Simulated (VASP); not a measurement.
# PbSe: convergence, levels at Γ with a hybrid functional

PbSe, Fm-3m (no. 225), 2 atoms in the cell. R2SCAN-EpsX; PAW potentials Pb_d, Se (PBE set). VASP 6.6.1.

Wanted: direct gap at Γ within 0.02 eV; width of the valence levels at Γ within 0.03 eV.

Exchange at q = 0: truncated.

POSCAR:
```
PbSe
1.0
    0.0000000000      3.0606500000      3.0606500000
    3.0606500000      0.0000000000      3.0606500000
    3.0606500000      3.0606500000      0.0000000000
Pb Se
1 1
Direct
    0.0000000000      0.0000000000      0.0000000000
    0.5000000000      0.5000000000      0.5000000000
```

The series start from k mesh: 4 x 4 x 4; ENCUT (eV): 450; PRECFOCK: Fast; NKRED: 1; LMAXFOCK: 4; EDIFF (eV): 1e-6; ALGO: Normal (ACE). Each series keeps the choices made before it, and each single choice may use up half of a tolerance. Times cover all steps of a run.

## k mesh

| k mesh | Direct gap at Γ (eV) | Width of the valence levels at Γ (eV) | Time (s) |
|---|---|---|---|
| 2 x 2 x 2 | 6.935 | 16.214 | 72 |
| 4 x 4 x 4 | 7.283 | 15.612 | 100 |
| 6 x 6 x 6 (reference) | 7.279 | 15.611 | 345 |

Chosen: 4 x 4 x 4, the loosest value from which every tighter one stays within half of the tolerance.

## ENCUT (eV)

| ENCUT (eV) | Direct gap at Γ (eV) | Width of the valence levels at Γ (eV) | Time (s) |
|---|---|---|---|
| 300 | 7.283 | 15.594 | 60 |
| 350 | 7.282 | 15.607 | 85 |
| 400 | 7.282 | 15.612 | 86 |
| 450 | 7.283 | 15.612 | 100 |
| 520 | 7.283 | 15.612 | 110 |
| 600 | 7.282 | 15.612 | 163 |
| 700 (reference) | 7.282 | 15.612 | 211 |

Chosen: 350.

## PRECFOCK

| PRECFOCK | Direct gap at Γ (eV) | Width of the valence levels at Γ (eV) | Time (s) |
|---|---|---|---|
| Low | 7.282 | 15.608 | 81 |
| Fast | 7.282 | 15.607 | 85 |
| Normal | 7.282 | 15.608 | 109 |
| Accurate (reference) | 7.282 | 15.608 | 202 |

Chosen: Low.

## NKRED

| NKRED | Direct gap at Γ (eV) | Width of the valence levels at Γ (eV) | Time (s) |
|---|---|---|---|
| 2 | 7.317 | 15.577 | 61 |
| EVENONLY | 7.278 | 15.605 | 69 |
| 1 (reference) | 7.282 | 15.608 | 81 |

Chosen: EVENONLY.

## LMAXFOCK

| LMAXFOCK | Direct gap at Γ (eV) | Width of the valence levels at Γ (eV) | Time (s) |
|---|---|---|---|
| 2 | 7.275 | 15.583 | 67 |
| 4 | 7.278 | 15.605 | 69 |
| 6 (reference) | 7.278 | 15.605 | 69 |

Chosen: 4.

## EDIFF (eV)

| EDIFF (eV) | Direct gap at Γ (eV) | Width of the valence levels at Γ (eV) | Time (s) |
|---|---|---|---|
| 0.0001 | 7.279 | 15.606 | 60 |
| 1e-5 | 7.278 | 15.605 | 62 |
| 1e-6 | 7.278 | 15.605 | 69 |
| 1e-7 (reference) | 7.278 | 15.605 | 72 |

Chosen: 0.0001.

## ALGO

| ALGO | Direct gap at Γ (eV) | Width of the valence levels at Γ (eV) | Time (s) |
|---|---|---|---|
| Normal (ACE) | 7.279 | 15.606 | 60 |
| All | 7.278 | 15.605 | 75 |
| Damped, TIME 0.4 | 7.277 | 15.608 | 67 |
| Normal, LFOCKACE off | 7.279 | 15.606 | 69 |
| Normal, no PBE start | 7.275 | 15.604 | 69 |

Chosen: Normal (ACE); no other choice that stays within half of the tolerance saves 30 % of the time.

A joint check of all choices isn't shown.

## The input

INCAR.step1:
```
PREC     = Accurate       # precision mode
ENCUT    = 350            # plane-wave cutoff, eV
EDIFF    = 1E-8           # SCF threshold, eV
ISMEAR   = 0              # smearing method
SIGMA    = 0.02           # smearing width, eV
LREAL    = False          # projectors in reciprocal space
LASPH    = True           # aspherical terms in the spheres
GGA_COMPAT= False        
ALGO     = Normal         # electronic algorithm
NELM     = 150            # most SCF steps
ISIF     = 2              # what is computed and relaxed
LWAVE    = False          # write WAVECAR
LCHARG   = False          # write CHGCAR
GGA      = PE             # functional
LEPSILON = True           # dielectric tensor by DFPT
KPAR     = 4             
```

INCAR.step2, as INCAR.step1 but for:
```
- EDIFF = 1E-8
- LWAVE = False
- LEPSILON = True
+ EDIFF = 1E-5
+ LWAVE = True
+ NBANDS = 17
```

INCAR.step3, as INCAR.step2 but for:
```
- EDIFF = 1E-5
- LWAVE = True
- GGA = PE
+ EDIFF = 1E-4
+ LWAVE = False
+ ISTART = 1
+ METAGGA = R2SCAN
+ LHFCALC = True
+ AEXX = 0.0317
+ PRECFOCK = Low
+ LMIXTAU = True
+ HFRCUT = -1
+ EVENONLY = True
+ LMAXFOCK = 4
```

KPOINTS.step1:
```
k-points
0
Gamma
  8 8 8
```

KPOINTS.step2:
```
Automatic mesh
0
Gamma
  4 4 4
  0 0 0
```

Commands (each step's output is kept before the next begins):
```
cat potpaw_PBE.64/Pb_d/POTCAR potpaw_PBE.64/Se/POTCAR > POTCAR
cp INCAR.step1 INCAR
cp KPOINTS.step1 KPOINTS
mpirun -np 4 vasp_std > vasp.out
rm WAVECAR CHG
cp INCAR.step2 INCAR
cp KPOINTS.step2 KPOINTS
mpirun -np 4 vasp_std > vasp.out
cp INCAR.step3 INCAR
mpirun -np 4 vasp_std > vasp.out
```

Limits: Unscreened exchange converges slowly with the k mesh, and this mesh is modest.

The chosen input took VASP 6.6.1 60 s on 4 cores (AMD EPYC 9R45 (Zen 5)), a shared host.

## An input that fails: NKRED 5

VASP's message: internal error in FOCK_FCC: number of k-points incorrect 1 64 5 5 5 If you are not a developer, you should not encounter this problem. Please submit a bug report.

Changes against the starting input:
```
(step 3)
+ NKRED = 5
```
